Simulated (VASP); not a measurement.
Method: revTPSS meta-GGA, VASP's PBE PAW potentials (set 64) (plane waves; VASP). For the first row: Numerical set-up: 520 eV cut-off, 13×13×13 Γ-centred mesh, Gaussian smearing of 0.050 eV, potentials C.

```json
[
 {"system": "C (diamond)", "energy (eV/atom)": "-10.2457"},
 {"system": "C atom", "energy (eV/atom)": "-2.9506"}
]
```

Atoms are spin-polarised in a large box without symmetry, with the spin fixed by Hund's rule, and may not be in the lowest state of each functional; no zero-point energy is added.

Task: From the two energies in the table, work out the cohesive energy per atom of diamond.

Result: The references average (2×(-2.9506))/2 = -2.9506 eV, so the cohesive energy is -2.9506 − (-10.2457) = 7.295 eV/atom. Measured: 7.550 eV/atom at 0 K (as given by Daniel Mejia-Rodriguez et al., Physical Review B (2018), arXiv:1807.09216; static lattice: zero-point vibration energy added).

The compound is C in the diamond structure.
